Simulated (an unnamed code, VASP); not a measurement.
# Cross-check of MoSe2 between VASP and the unnamed code, part 2 of 2

Wanted: the spread between two codes on one cell, functional and k mesh. Of the first pair: The structure shown is the start of the unnamed-code relaxation below; VASP solves that cell, so the two are compared at the walk's first step.

VASP 6.6.1 and the unnamed code.

So far: The structure; the unnamed code: relaxation, PBE; VASP: single point, PBE, start cell, pair 1.

## (3) VASP: single point, PBE, start cell, pair 1 (continued)

Level of this step: PBE, no spin polarisation; plane waves and PAW (Mo_sv, Se) (VASP).

Numbers of over 12 decimals in the logs are rounded to 6 here.

OUTCAR, selected parts (step 3):

```text
ion  position               nearest neighbor table
   1  0.000  0.000  0.318-   2 2.49   2 2.49   3 2.49   3 2.49   2 2.49   3 2.49
   2  0.333  0.667  0.264-   1 2.49   1 2.49   1 2.49
   3  0.333  0.667  0.371-   1 2.49   1 2.49   1 2.49

  LATTYP: Found a hexagonal cell.
 ALAT       =     3.2880000000
 C/A-ratio  =     9.2001216545

 Subroutine GETGRP returns: Found 12 space group operations
 (whereof  6 operations were pure point group operations)

The static configuration has the point symmetry C_3v.
 The point group associated with its full space group is D_3h.

 Found     10 irreducible k-points:

   k-points           NKPTS =     10   k-points in BZ     NKDIM =     10   number of bands    NBANDS=     19

   dimension x,y,z NGX =    24 NGY =   24 NGZ =  200
   dimension x,y,z NGXF=    48 NGYF=   48 NGZF=  400

   ENCUT  =  400.0 eV  29.40 Ry    5.42 a.u.   5.36  5.36 49.33*2*pi/ulx,y,z

   NELECT =      26.0000    total number of electrons

 k-points in reciprocal lattice and weights: Automatic mesh
   0.00000000  0.00000000  0.00000000       0.016
   0.12500000 -0.00000000  0.00000000       0.094
   0.25000000 -0.00000000  0.00000000       0.094
   0.37500000  0.00000000  0.00000000       0.094
   0.50000000 -0.00000000  0.00000000       0.047
   0.12500000  0.12500000  0.00000000       0.094
   0.25000000  0.12500000  0.00000000       0.188
   0.37500000  0.12500000  0.00000000       0.188
   0.25000000  0.25000000  0.00000000       0.094
   0.37500000  0.25000000  0.00000000       0.094

 dipolmoment           0.000000      0.000000      0.000001 electrons x Angstroem

 average (electrostatic) potential at core
       1 -84.4267       2 -61.0230       3 -61.0230

 E-fermi :  -2.2184

 k-point     1 :       0.0000    0.0000    0.0000
  band No.  band energies     occupation
    ...
      9      -5.3410      2.00000
     10      -4.6660      2.00000
     11      -4.2590      2.00000
     12      -4.2590      2.00000
     13      -3.0767      2.00000
     14       0.0403      0.00000
     15       0.0403      0.00000
     16       0.3957      0.00000
     17       0.3957      0.00000
     18       1.8310      0.00000
    ...

 k-point     2 :       0.1250   -0.0000    0.0000
  band No.  band energies     occupation
    ...
      9      -5.3984      2.00000
     10      -5.1193      2.00000
     11      -4.5928      2.00000
     12      -3.8753      2.00000
     13      -3.1870      2.00000
     14      -0.4090      0.00000
     15      -0.3777      0.00000
     16       0.0662      0.00000
     17       0.3743      0.00000
     18       2.2351      0.00000
    ...

 k-point     3 :       0.2500   -0.0000    0.0000
  band No.  band energies     occupation
    ...
      9      -6.4045      2.00000
     10      -5.2293      2.00000
     11      -4.5513      2.00000
     12      -4.1649      2.00000
     13      -3.7093      2.00000
     14      -0.9232      0.00000
     15      -0.5413      0.00000
     16      -0.2456      0.00000
     17       0.9477      0.00000
     18       2.9927      0.00000
    ...

  Total        2.1986274      2.1986281      3.8743744      0.0000000     -0.0000000      0.0000000
  in kB       12.4377697     12.4377738     21.9175735      0.0000000     -0.0000000      0.0000000
  external PRESSURE =      15.5977057 kB  Pullay stress =       0.0000000 kB

  energy-cutoff  :      400.00
  volume of cell :      283.22
      direct lattice vectors                 reciprocal lattice vectors
     3.288000000  0.000000000  0.000000000     0.304136253  0.175593118  0.000000000
    -1.644000000  2.847492000  0.000000000     0.000000000  0.351186237  0.000000000
     0.000000000  0.000000000 30.250000000     0.000000000  0.000000000  0.033057851

 POSITION                                       TOTAL-FORCE (eV/Angst)
 -----------------------------------------------------------------------------------
      0.00000      0.00000      9.61250         0.000000      0.000000     -0.000000
     -0.00000      1.89833      8.00000        -0.000000      0.000000     -1.239982
     -0.00000      1.89833     11.22500        -0.000000     -0.000000      1.239982
 -----------------------------------------------------------------------------------
    total drift:                                0.000000      0.000007      0.000036

  FREE ENERGIE OF THE ION-ELECTRON SYSTEM (eV)
  ---------------------------------------------------
  free  energy   TOTEN  =       -19.8946344196 eV

  energy  without entropy=      -19.8946344081  energy(sigma->0) =      -19.89463441

 vacuum level on the upper side and lower side of the slab         2.439         2.439

 total charge
# of ion       s       p       d       tot
------------------------------------------
    1        2.285   6.203   4.014  12.502
    2        1.477   2.359   0.069   3.906
    3        1.477   2.359   0.069   3.906
--------------------------------------------------
tot          5.239  10.921   4.152  20.313

[... 3 further parts left out ...]
```

This run has no spin polarisation, so a moment on Mo, if there is one, isn't seen.

## (4) Comparison

Known differences besides the potentials themselves: the unnamed code cuts the interaction across the vacuum, VASP repeats the sheet with a dipole correction (LDIPOL); the data sets hold 46 valence electrons in the unnamed code (on its default PAW (the set named soft_2) files) and 26 in VASP; the cutoff is 420 eV in the unnamed code and 400 eV in VASP. Total energies have different zeros and are not compared.

Forces (eV/Å; atoms numbered as in POSCAR):

| atom | unnamed code x, y, z | VASP x, y, z |
| --- | --- | --- |
| Mo1 | 0.000, 0.000, 0.000 | 0.000, 0.000, 0.000 |
| Se2 | 0.000, 0.000, -1.195 | 0.000, 0.000, -1.240 |
| Se3 | 0.000, 0.000, 1.195 | 0.000, 0.000, 1.240 |

The forces differ by 21 meV/Å r.m.s., which is 3.7 % of the r.m.s. force of 0.585 eV/Å (both taken over all components). Where the cell holds vacuum, a pressure given here is an average over it and none of the material.

## (5) the unnamed code: relaxation, PBE

This run makes the geometry at which the two programs are then compared.

The structure compared here is the end of the unnamed-code relaxation.

This is the run of step 2 again, met here at its other cell.

## (6) VASP: single point, PBE, relaxed cell, pair 2

The same cell, functional, mesh and smearing now go to VASP, with its own data sets.

Contents of INCAR:

```
SYSTEM = MoSe2
PREC = Accurate
ENCUT = 400
EDIFF = 1E-06
NELM = 120
ISMEAR = -1
SIGMA = 0.05
LREAL = .FALSE.
ALGO = Normal
GGA = PE
NBANDS = 19
LASPH = .TRUE.
LORBIT = 11
LWAVE = .FALSE.
LCHARG = .FALSE.
ISIF = 2
LDIPOL = .TRUE.
IDIPOL = 3
DIPOL = 0.5 0.5 0.318
LVHAR = .TRUE.
GGA_COMPAT = .FALSE.
EFERMI = MIDGAP
NELMDL = -8
```

Contents of POSCAR:

```
MoSe2
1.0
    3.3203779501      0.0000000000      0.0000000000
   -1.6601889750      2.8755316549      0.0000000000
    0.0000000000      0.0000000000     30.2499998040
Mo Se
1 2
Direct
    0.0000000000      0.0000000000      0.3177685971
    0.3333333333      0.6666666667      0.2626168520
    0.3333333333      0.6666666667      0.3729203422
```

Contents of KPOINTS:

```
Automatic mesh
0
Gamma
8 8 1
0 0 0
```

Potentials, in the order of the species: Mo_sv and Se (PBE family, release 64).

Command:

```
mpirun -np 1 vasp_std
```

Output:

```text
[... set-up lines as in an earlier step ...]
 entering main loop
       N       E                     dE             d eps       ncg     rms          rms(c)
DAV:   1     0.126718625198E+03    0.12672E+03   -0.11474E+04   540   0.824E+02
DAV:   2    -0.106967692218E+02   -0.13742E+03   -0.13404E+03   565   0.190E+02
DAV:   3    -0.209316816438E+02   -0.10235E+02   -0.10206E+02   538   0.478E+01
DAV:   4    -0.210335598591E+02   -0.10188E+00   -0.10159E+00   486   0.521E+00
[...]
DAV:  24    -0.199869094324E+02   -0.27249E-05   -0.59647E-08   317   0.970E-04    0.188E-04
DAV:  25    -0.199869105812E+02   -0.11488E-05   -0.12331E-08   264   0.370E-04    0.943E-05
DAV:  26    -0.199869109583E+02   -0.37706E-06   -0.47737E-09   247   0.240E-04
   1 F= -.19986911E+02 E0= -.19986911E+02  d E =-.178123E-07
```

OUTCAR, selected parts (step 6):

```text
  Total       -0.0328274     -0.0328274      0.0208701     -0.0000000      0.0000000     -0.0000000
  in kB       -0.1821024     -0.1821024      0.1157720     -0.0000000      0.0000000     -0.0000000
  external PRESSURE =      -0.0828109 kB  Pullay stress =       0.0000000 kB

 POSITION                                       TOTAL-FORCE (eV/Angst)
 -----------------------------------------------------------------------------------
      0.00000      0.00000      9.61250         0.000000      0.000000      0.000000
     -0.00000      1.91702      7.94416        -0.000000     -0.000000     -0.042816
     -0.00000      1.91702     11.28084        -0.000000     -0.000000      0.042816
 -----------------------------------------------------------------------------------
    total drift:                                0.000000     -0.000000      0.000019

  FREE ENERGIE OF THE ION-ELECTRON SYSTEM (eV)
  ---------------------------------------------------
  free  energy   TOTEN  =       -19.9869109583 eV

  energy  without entropy=      -19.9869109404  energy(sigma->0) =      -19.98691095

[... 1 part as in an earlier step ...]

[... 2 further parts left out ...]
[key lines of the parts left out:]
E-fermi :  -2.2058
```

## (7) Comparison

What differs besides the data sets and the points named for the pairs above, as far as they apply: the data sets hold 46 valence electrons in the unnamed code (on its default PAW (the set named soft_2) files) and 26 in VASP. Total energies have different zeros and are not compared.

Compared:

| quantity | unnamed code | VASP | difference |
| --- | --- | --- | --- |
| gap on the k mesh (eV) | 1.691 | 1.693 | -0.001 |

Forces (eV/Å; atoms numbered as in POSCAR):

| atom | unnamed code x, y, z | VASP x, y, z |
| --- | --- | --- |
| Mo1 | 0.000, 0.000, 0.000 | 0.000, 0.000, 0.000 |
| Se2 | 0.000, 0.000, -0.006 | 0.000, 0.000, -0.043 |
| Se3 | 0.000, 0.000, 0.006 | 0.000, 0.000, 0.043 |

The forces differ by 17 meV/Å r.m.s., where the r.m.s. force is 0.003 eV/Å in the unnamed code and 0.020 eV/Å in VASP: the atoms lie near their places of rest in the unnamed code, so a percentage would say little (all taken over all components). A gap on the mesh is an upper bound, since the band edges may lie between its points. Where the cell holds vacuum, a pressure given here is an average over it and none of the material.

## (8) Outcome

```yaml
r_m_s_force_difference_single_point_pbe_start_cell_pair_1: 3.7 % of the r.m.s. force
r_m_s_force_difference_single_point_pbe_relaxed_cell_pair_2: 17 meV/Å
```

What this shows: The r.m.s. force difference is 17 meV/Å (single point, PBE, relaxed cell, pair 2), beyond the 12 meV/Å picked in this series as the mark of a large difference. The data sets hold unlike numbers of valence electrons (46 in the unnamed code and 26 in VASP), so part of the differences may come from the potentials. What causes the difference of the single point, PBE, start cell, pair 1 pair stays open here. What causes the difference of the single point, PBE, relaxed cell, pair 2 pair stays open here. Such differences can come from data sets, numerical settings and the points named under the comparisons, not from the functional's error against experiment.

[Lines on the potential files, build, host, timing and source positions are cut from VASP's logs without a mark.]

[Logs are printed without paths, hosts, clocks, repeated set-up lines and the standing remarks that a program may print on its own settings, such as how far it seeks lower states.]

[Hosts, paths, dates, database ids (printed as entryN), source tags and the programs' standing remarks are cut or masked in the printed files.]

[VASP runs that did not converge can be left out without a line of their own.]
